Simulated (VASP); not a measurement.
# MnS: accuracy against cost in the PAW data sets and smearing, part 3 of 3

A convergence test on MnS: the PAW data sets and smearing. The series runs use LDA. The start is a computed cell from the Materials Project.

VASP 6.6.1, plane waves and PAW; the level of theory is named at each step.

Still holding for the runs below: The k-mesh is coarse for a metal.

So far. Step 14 (Smearing: ISMEAR = 2, SIGMA = 0.01): Against the first of the series the energy at zero width moves by +0.25 meV an atom while the pressure stays within 0.01 GPa, after 15 cycles in 4.2 s. The entropy term T·S comes to 0.06 meV an atom in size.

**15. Smearing: ISMEAR = 2, SIGMA = 0.05**

Level of this step: LDA, spin-polarised from a ferromagnetic start (one magnetic atom a cell); plane waves and PAW (Mn_pv, S) (VASP).

Input file INCAR:

```
SYSTEM = MnS
PREC = Accurate
ENCUT = 400
EDIFF = 1E-06
NELM = 100
ISMEAR = 2
SIGMA = 0.05
LREAL = .FALSE.
ALGO = Normal
GGA = CA
NBANDS = 16
ISPIN = 2
MAGMOM = 4 0
LMAXMIX = 4
LORBIT = 11
LWAVE = .FALSE.
LCHARG = .FALSE.
KPAR = 2
ISIF = 2
```

Input file POSCAR:

```
MnS
1.0
    0.0000000000      2.4734634191      2.4734634191
    2.4734634191      0.0000000000      2.4734634191
    2.4734634191      2.4734634191      0.0000000000
Mn S
1 1
Direct
    0.0000000000      0.0000000000      0.0000000000
    0.2500000000      0.2500000000      0.2500000000
```

Input file KPOINTS:

```
Automatic mesh
0
Gamma
7 7 7
0 0 0
```

PAW data sets: Mn_pv and S (PBE family, release 64).

Launch:

```console
> mpirun -np 2 vasp_std
```

The log of the run:

```text
[... set-up lines as in an earlier step ...]
 entering main loop
       N       E                     dE             d eps       ncg     rms          rms(c)
DAV:   1     0.129536924438E+03    0.12954E+03   -0.94158E+03  1312   0.106E+03
DAV:   2    -0.110116978108E+02   -0.14055E+03   -0.13539E+03  1504   0.306E+02
DAV:   3    -0.162491405510E+02   -0.52374E+01   -0.52128E+01  1528   0.668E+01
DAV:   4    -0.163079779046E+02   -0.58837E-01   -0.58828E-01  1520   0.733E+00
[...]
DAV:  13    -0.155438352693E+02   -0.15326E-04   -0.27142E-05  1472   0.503E-02    0.278E-02
DAV:  14    -0.155438367399E+02   -0.14706E-05   -0.92125E-06  1424   0.216E-02    0.178E-02
DAV:  15    -0.155438369946E+02   -0.25472E-06   -0.12224E-06   848   0.976E-03
   1 F= -.15543837E+02 E0= -.15543630E+02  d E =-.829071E-03  mag=     0.2409
```

Elapsed: 4.2 s, on 2 MPI ranks of AMD EPYC 9R45, shared host; peak memory 0.21 GiB; 7.4 s of CPU time.

From OUTCAR (step 15):

```text
  Total       -1.2486408     -1.2486408     -1.2486408      0.0000000      0.0000000      0.0000000
  in kB      -66.1000267    -66.1000267    -66.1000267      0.0000000      0.0000000      0.0000000
  external PRESSURE =     -66.1000267 kB  Pullay stress =       0.0000000 kB

 POSITION                                       TOTAL-FORCE (eV/Angst)
 -----------------------------------------------------------------------------------
      0.00000      0.00000      0.00000         0.000000      0.000000      0.000000
      1.23673      1.23673      1.23673        -0.000000     -0.000000     -0.000000
 -----------------------------------------------------------------------------------
    total drift:                                0.000001      0.000001      0.000000

  FREE ENERGIE OF THE ION-ELECTRON SYSTEM (eV)
  ---------------------------------------------------
  free  energy   TOTEN  =       -15.5438369946 eV

  energy  without entropy=      -15.5430079232  energy(sigma->0) =      -15.54362973

 magnetization (x)
# of ion       s       p       d       tot
------------------------------------------
    1        0.007   0.003   0.221   0.231
    2       -0.001  -0.005   0.000  -0.006
--------------------------------------------------
tot          0.007  -0.003   0.221   0.224

[... 2 parts as in an earlier step ...]

[... 1 further part left out ...]
[key lines of the parts left out:]
E-fermi :   7.1171
```

Against the run before the energy at zero width moves by -0.26 meV an atom while the pressure stays within 0.01 GPa, after 15 cycles in 4.2 s. The entropy term T·S comes to 0.41 meV an atom in size.

**16. Smearing: ISMEAR = 2, SIGMA = 0.1**

INCAR, as its differences from that of step 15:

```diff
@@ -6,3 +6,3 @@
 ISMEAR = 2
-SIGMA = 0.05
+SIGMA = 0.1
 LREAL = .FALSE.
```

POSCAR is that of step 15.

KPOINTS is that of step 15.

Launch:

```console
> mpirun -np 2 vasp_std
```

The log of the run:

```text
[... set-up lines as in an earlier step ...]
 entering main loop
       N       E                     dE             d eps       ncg     rms          rms(c)
DAV:   1     0.129536936820E+03    0.12954E+03   -0.94158E+03  1312   0.106E+03
DAV:   2    -0.110134303251E+02   -0.14055E+03   -0.13540E+03  1504   0.306E+02
DAV:   3    -0.162500766326E+02   -0.52366E+01   -0.52128E+01  1528   0.668E+01
DAV:   4    -0.163089207036E+02   -0.58844E-01   -0.58837E-01  1520   0.733E+00
[...]
DAV:  13    -0.155449007501E+02   -0.21219E-04   -0.28457E-05  1448   0.536E-02    0.304E-02
DAV:  14    -0.155449023939E+02   -0.16438E-05   -0.10371E-05  1288   0.298E-02    0.125E-02
DAV:  15    -0.155449024301E+02   -0.36142E-07   -0.11560E-06   760   0.111E-02
   1 F= -.15544902E+02 E0= -.15544230E+02  d E =-.268801E-02  mag=     0.2436
```

It took 4.2 s on 2 MPI ranks; peak memory 0.21 GiB.

From OUTCAR (step 16):

```text
  Total       -1.2499058     -1.2499058     -1.2499058      0.0000000      0.0000000     -0.0000000
  in kB      -66.1669902    -66.1669902    -66.1669902      0.0000000      0.0000000     -0.0000000
  external PRESSURE =     -66.1669902 kB  Pullay stress =       0.0000000 kB

  FREE ENERGIE OF THE ION-ELECTRON SYSTEM (eV)
  ---------------------------------------------------
  free  energy   TOTEN  =       -15.5449024301 eV

  energy  without entropy=      -15.5422144172  energy(sigma->0) =      -15.54423043

 magnetization (x)
# of ion       s       p       d       tot
------------------------------------------
    1        0.007   0.003   0.221   0.232
    2       -0.001  -0.005   0.000  -0.006
--------------------------------------------------
tot          0.007  -0.002   0.221   0.226

[... 3 parts as in an earlier step ...]

[... 1 further part left out ...]
[key lines of the parts left out:]
E-fermi :   7.1264
```

Against the run before the energy at zero width moves by -0.30 meV an atom and the pressure by -0.01 GPa, after 15 cycles in 4.2 s. The entropy term T·S comes to 1.34 meV an atom in size.

**17. Smearing: ISMEAR = 2, SIGMA = 0.2**

INCAR, as its differences from that of step 16:

```diff
@@ -6,3 +6,3 @@
 ISMEAR = 2
-SIGMA = 0.1
+SIGMA = 0.2
 LREAL = .FALSE.
```

POSCAR is that of step 16.

KPOINTS is that of step 16.

Launch:

```console
> mpirun -np 2 vasp_std
```

The log of the run:

```text
[... set-up lines as in an earlier step ...]
 entering main loop
       N       E                     dE             d eps       ncg     rms          rms(c)
DAV:   1     0.129536610192E+03    0.12954E+03   -0.94158E+03  1312   0.106E+03
DAV:   2    -0.110168484143E+02   -0.14055E+03   -0.13540E+03  1504   0.306E+02
DAV:   3    -0.162518030781E+02   -0.52350E+01   -0.52132E+01  1528   0.668E+01
DAV:   4    -0.163106327353E+02   -0.58830E-01   -0.58821E-01  1520   0.733E+00
[...]
DAV:  12    -0.155464388885E+02   -0.56613E-05   -0.23825E-04  1440   0.143E-01    0.678E-02
DAV:  13    -0.155464659701E+02   -0.27082E-04   -0.32249E-05  1480   0.534E-02    0.227E-02
DAV:  14    -0.155464656712E+02    0.29899E-06   -0.74477E-06  1448   0.280E-02
   1 F= -.15546466E+02 E0= -.15546097E+02  d E =-.147656E-02  mag=     0.2655
```

The job ended after 4 s (2 MPI ranks; peak memory 0.21 GiB; 7 s of CPU time).

Parts of OUTCAR (step 17):

```text
  Total       -1.2703699     -1.2703699     -1.2703699      0.0000000      0.0000000     -0.0000000
  in kB      -67.2503111    -67.2503111    -67.2503111      0.0000000      0.0000000     -0.0000000
  external PRESSURE =     -67.2503111 kB  Pullay stress =       0.0000000 kB

  FREE ENERGIE OF THE ION-ELECTRON SYSTEM (eV)
  ---------------------------------------------------
  free  energy   TOTEN  =       -15.5464656712 eV

  energy  without entropy=      -15.5449891112  energy(sigma->0) =      -15.54609653

 magnetization (x)
# of ion       s       p       d       tot
------------------------------------------
    1        0.008   0.003   0.241   0.253
    2       -0.001  -0.006   0.000  -0.006
--------------------------------------------------
tot          0.007  -0.002   0.241   0.246

[... 3 parts as in an earlier step ...]

[... 1 further part left out ...]
[key lines of the parts left out:]
E-fermi :   7.1280
```

Against the run before the energy at zero width moves by -0.93 meV an atom and the pressure by -0.11 GPa, after 14 cycles in 4 s. The entropy term T·S comes to 0.74 meV an atom in size.

**18. Smearing: ISMEAR = 2, SIGMA = 0.5**

INCAR, as its differences from that of step 17:

```diff
@@ -6,3 +6,3 @@
 ISMEAR = 2
-SIGMA = 0.2
+SIGMA = 0.5
 LREAL = .FALSE.
```

POSCAR is that of step 17.

KPOINTS is that of step 17.

Launch:

```console
> mpirun -np 2 vasp_std
```

The log of the run:

```text
[... set-up lines as in an earlier step ...]
 entering main loop
       N       E                     dE             d eps       ncg     rms          rms(c)
DAV:   1     0.129537927764E+03    0.12954E+03   -0.94158E+03  1312   0.106E+03
DAV:   2    -0.110227431399E+02   -0.14056E+03   -0.13540E+03  1504   0.306E+02
DAV:   3    -0.162600306034E+02   -0.52373E+01   -0.52134E+01  1528   0.668E+01
DAV:   4    -0.163188289275E+02   -0.58798E-01   -0.58790E-01  1520   0.733E+00
[...]
DAV:  16    -0.155485024404E+02   -0.10893E-04   -0.59417E-05  1320   0.678E-02    0.110E-02
DAV:  17    -0.155485037381E+02   -0.12977E-05   -0.45957E-06  1320   0.169E-02    0.536E-03
DAV:  18    -0.155485037846E+02   -0.46482E-07   -0.13498E-07   656   0.316E-03
   1 F= -.15548504E+02 E0= -.15549283E+02  d E =0.311503E-02  mag=    -0.0001
```

The job ended after 5 s (2 MPI ranks; peak memory 0.21 GiB).

From OUTCAR (step 18):

```text
  Total       -1.2909905     -1.2909905     -1.2909905      0.0000000      0.0000000     -0.0000000
  in kB      -68.3419159    -68.3419159    -68.3419159      0.0000000      0.0000000     -0.0000000
  external PRESSURE =     -68.3419159 kB  Pullay stress =       0.0000000 kB

  FREE ENERGIE OF THE ION-ELECTRON SYSTEM (eV)
  ---------------------------------------------------
  free  energy   TOTEN  =       -15.5485037846 eV

  energy  without entropy=      -15.5516188129  energy(sigma->0) =      -15.54928254

[... 4 parts as in an earlier step ...]

[... 1 further part left out ...]
[key lines of the parts left out:]
E-fermi :   7.1378
```

Against the run before the energy at zero width moves by -1.59 meV an atom and the pressure by -0.11 GPa, after 18 cycles in 5 s. The entropy term T·S comes to 1.56 meV an atom in size.

**19. Smearing: ISMEAR = -5**

INCAR, as its differences from that of step 18:

```diff
@@ -5,4 +5,4 @@
 NELM = 100
-ISMEAR = 2
-SIGMA = 0.5
+ISMEAR = -5
+SIGMA = 0.05
 LREAL = .FALSE.
```

POSCAR is that of step 18.

KPOINTS is that of step 18.

Launch:

```console
> mpirun -np 2 vasp_std
```

The log of the run:

```text
[... set-up lines as in an earlier step ...]
 entering main loop
       N       E                     dE             d eps       ncg     rms          rms(c)
DAV:   1     0.129535229382E+03    0.12954E+03   -0.94158E+03  1312   0.106E+03
DAV:   2    -0.110236813515E+02   -0.14056E+03   -0.13537E+03  1504   0.306E+02
DAV:   3    -0.162597446220E+02   -0.52361E+01   -0.52171E+01  1528   0.668E+01
DAV:   4    -0.163185542538E+02   -0.58810E-01   -0.58846E-01  1520   0.734E+00
[...]
DAV:  15    -0.155513093955E+02   -0.36922E-05   -0.34087E-05  1416   0.514E-02    0.107E-02
DAV:  16    -0.155513061651E+02    0.32303E-05   -0.40568E-06  1080   0.146E-02    0.384E-03
DAV:  17    -0.155513062632E+02   -0.98013E-07   -0.29615E-07   664   0.425E-03
   1 F= -.15551306E+02 E0= -.15551306E+02  d E =0.000000E+00  mag=    -0.0002
 -----------------------------------------------------------------------------
|                                                                             |
|           W    W    AA    RRRRR   N    N  II  N    N   GGGG   !!!           |
|           W    W   A  A   R    R  NN   N  II  NN   N  G    G  !!!           |
|           W    W  A    A  R    R  N N  N  II  N N  N  G       !!!           |
|           W WW W  AAAAAA  RRRRR   N  N N  II  N  N N  G  GGG   !            |
|           WW  WW  A    A  R   R   N   NN  II  N   NN  G    G                |
|           W    W  A    A  R    R  N    N  II  N    N   GGGG   !!!           |
|                                                                             |
|     Tetrahedron method does not include variations of the Fermi             |
|     occupations, so forces and stress will be inaccurate. We suggest        |
|     using a different smearing scheme ISMEAR = 1 or 2 for metals in         |
|     relaxations.                                                            |
|                                                                             |
 -----------------------------------------------------------------------------
```

Run time: 4.8 s. Hardware: 2 MPI ranks; peak memory 0.21 GiB.

OUTCAR, selected parts (step 19):

```text
  Total       -1.2891801     -1.2891801     -1.2891801      0.0000000      0.0000000      0.0000000
  in kB      -68.2460772    -68.2460772    -68.2460772      0.0000000      0.0000000      0.0000000
  external PRESSURE =     -68.2460772 kB  Pullay stress =       0.0000000 kB

  FREE ENERGIE OF THE ION-ELECTRON SYSTEM (eV)
  ---------------------------------------------------
  free  energy   TOTEN  =       -15.5513062632 eV

  energy  without entropy=      -15.5513062632  energy(sigma->0) =      -15.55130626

 magnetization (x)
# of ion       s       p       d       tot
------------------------------------------
    1        0.000   0.000   0.000   0.000
    2       -0.000  -0.000   0.000  -0.000
--------------------------------------------------
tot          0.000  -0.000   0.000   0.000

[... 3 parts as in an earlier step ...]

[... 1 further part left out ...]
[key lines of the parts left out:]
E-fermi :   7.1182
```

With tetrahedra the forces and stress of a metal are not exact derivatives of the energy.

Against the first of the series the energy at zero width moves by -3.85 meV an atom and the pressure by -0.22 GPa, after 17 cycles in 4.8 s.

**20. The smearing series as a table**

This step: convergence of LDA results with the smearing; plane waves and PAW (VASP 6.6.1).

Derived from the runs above.

One cell and one 7×7×7 mesh. Free energy against width, by row:

| Fermi-Dirac width σ (eV) | free energy less that at the narrowest width (meV/atom) |
| --- | --- |
| 0.01 | 0 |
| 0.05 | -6.21 |
| 0.1 | -21.94 |
| 0.2 | -78.9 |
| 0.5 | -468.3 |

Differences are taken from the run with ISMEAR = -1, SIGMA = 0.01. Results of the series, by row:

| setting | status | energy less the reference (meV/atom) | pressure (GPa) | moment (μB) | SCF cycles | wall time (s) |
| --- | --- | --- | --- | --- | --- | --- |
| ISMEAR = -1, SIGMA = 0.01 | converged | 0 | -6.603 | 0.2338 | 15 | 4.2 |
| ISMEAR = -1, SIGMA = 0.05 | converged | -1.031 | -6.564 | 0.1635 | 16 | 4.4 |
| ISMEAR = -1, SIGMA = 0.1 | converged | -2.722 | -6.415 | 0.002193 | 17 | 4.8 |
| ISMEAR = -1, SIGMA = 0.2 | converged | -4.016 | -5.4 | -4.14e-4 | 16 | 4.6 |
| ISMEAR = -1, SIGMA = 0.5 | converged | -20.26 | 0.9935 | -5.63e-4 | 16 | 4.6 |
| ISMEAR = 2, SIGMA = 0.01 | converged | 0.246 | -6.606 | 0.2353 | 15 | 4.2 |
| ISMEAR = 2, SIGMA = 0.05 | converged | -0.01497 | -6.61 | 0.2407 | 15 | 4.2 |
| ISMEAR = 2, SIGMA = 0.1 | converged | -0.3153 | -6.617 | 0.2435 | 15 | 4.2 |
| ISMEAR = 2, SIGMA = 0.2 | converged | -1.248 | -6.725 | 0.2645 | 14 | 4 |
| ISMEAR = 2, SIGMA = 0.5 | converged | -2.841 | -6.834 | -2.00e-4 | 18 | 5 |
| ISMEAR = -5 | converged | -3.853 | -6.825 | 5.83e-4 | 17 | 4.8 |

**21. Outcome**

| Quantity | Value |
| --- | --- |
| spread of the pressure over the PAW data sets | 2.01 GPa |
| spread of the pressure over the smearing | 7.83 GPa |
| spread of the energy over the smearing | 20.5 meV/atom |

**Reading.** The choice of data set moves the pressure between -7.22 GPa (semicore 64: Mn_sv S) and -5.21 GPa (minimal 64: Mn S); the cutoffs differ too (400, 500, 510 and 530 eV). The usual rule keeps the entropy term T·S under 1 meV an atom, which holds up to a width of 0.01 eV for Fermi-Dirac and 0.05 eV for second-order Methfessel-Paxton. That rule is made for Methfessel-Paxton; with the other schemes the zero-width estimate is the energy to use. Farthest in energy from the narrowest smearing lies ISMEAR = -1, SIGMA = 0.5 (-20.3 meV an atom, +7.60 GPa). On a fixed mesh a narrow width is not the exact answer for a metal: it samples the Fermi surface more noisily. Data sets differ in their zero of energy, so energies are not compared. Forces vanish by symmetry in this cell, so the series can't test them.

[Lines on the potential files, build, host, timing and source positions are cut from VASP's logs without a mark.]

[Logs are printed without paths, hosts, clocks, repeated set-up lines and the standing remarks that a program may print on its own settings, such as how far it seeks lower states.]

[Hosts, paths, dates, database ids (printed as entryN), source tags and the programs' standing remarks are cut or masked in the printed files.]

[A measured line is paired with the nearest computed mode of its activity, which favours agreement.]

[In band tables of VASP the shares of atoms and orbitals are scaled to a sum of 1 inside the atoms' spheres.]
